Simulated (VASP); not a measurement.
Here is a VASP 6.6.1 calculation.

File run.py:

```python
from ase.calculators.vasp import Vasp
from ase.eos import EquationOfState
from ase.io import Trajectory
from ase.io import read
from ase.units import GPa

atoms = read('LaZn.cif', primitive_cell=True, subtrans_included=False)
calc = Vasp(
    directory='calc',
    xc='blyp',
    pp='PBE',
    setups='recommended',
    prec='Accurate',
    encut=800,
    ediff=1e-06,
    ismear=1,
    sigma=0.2,
    lreal=False,
    lasph=True,
    nelm=80,
    algo='Fast',
    isif=2,
    lwave=False,
    lcharg=False,
    kpts=[7, 7, 7],
    gamma=False,
)
atoms.calc = calc
cell = atoms.cell.copy()
volumes, energies = [], []
traj = Trajectory('eos.traj', 'w')
for x in [0.94, 0.96, 0.98, 1.0, 1.02, 1.04, 1.06]:
    atoms.set_cell(cell * x ** (1 / 3), scale_atoms=True)
    volumes.append(atoms.get_volume())
    energies.append(atoms.get_potential_energy())
    traj.write(atoms)
    print(f'{x:5.2f} {volumes[-1]:12.5f} {energies[-1]:14.6f}')

v0, e0, B = EquationOfState(volumes, energies, eos='murnaghan').fit()
print(f'V0 = {v0:.4f} A^3, E0 = {e0:.6f} eV, B = {B / GPa:.2f} GPa')
```

Contents of LaZn.cif:

```cif
data_LaZn
_cell_length_a 3.75000000
_cell_length_b 3.75000000
_cell_length_c 3.75000000
_cell_angle_alpha 90.00000000
_cell_angle_beta 90.00000000
_cell_angle_gamma 90.00000000
_space_group_name_H-M_alt 'Pm-3m'
_space_group_name_Hall '-P 4 2 3'
_space_group_IT_number 221
loop_
_space_group_symop_operation_xyz
'x,y,z'
'-x,-y,-z'
'-y,x,z'
'y,-x,-z'
'-x,-y,z'
'x,y,-z'
'y,-x,z'
'-y,x,-z'
'x,-y,-z'
'-x,y,z'
'-y,-x,-z'
'y,x,z'
'-x,y,-z'
'x,-y,z'
'y,x,-z'
'-y,-x,z'
'z,x,y'
'-z,-x,-y'
'z,-y,x'
'-z,y,-x'
'z,-x,-y'
'-z,x,y'
'z,y,-x'
'-z,-y,x'
'-z,x,-y'
'z,-x,y'
'-z,-y,-x'
'z,y,x'
'-z,-x,y'
'z,x,-y'
'-z,y,x'
'z,-y,-x'
'y,z,x'
'-y,-z,-x'
'x,z,-y'
'-x,-z,y'
'-y,z,-x'
'y,-z,x'
'-x,z,y'
'x,-z,-y'
'-y,-z,x'
'y,z,-x'
'-x,-z,-y'
'x,z,y'
'y,-z,-x'
'-y,z,x'
'x,-z,y'
'-x,z,-y'
loop_
_atom_site_label
_atom_site_type_symbol
_atom_site_symmetry_multiplicity
_atom_site_Wyckoff_symbol
_atom_site_fract_x
_atom_site_fract_y
_atom_site_fract_z
_atom_site_occupancy
La1 La 1 b 0.5000000000 0.5000000000 0.5000000000 1
Zn1 Zn 1 a 0.0000000000 0.0000000000 0.0000000000 1
```

Potentials or basis: VASP PAW PBE potentials, release 64 (La, Zn).

Command:

```sh
$ python run.py
```

(1) What does it give for the bulk modulus?

(2) Estimate the equilibrium volume.

Answers

(1) 42 GPa (rough).

(2) 28.43 Å³/atom (rough: see the caveat).

Caveat: the minimum lies near or beyond the end of the volumes run; the PAW data sets were made with another functional, which shifts forces and pressure a little.

The BLYP equation of state behind this (2 atoms in its input) took 9.1 min (wall time) on one MPI rank of Intel Xeon Platinum 8375C (Ice Lake). The host was shared with other jobs, which can slow a run.
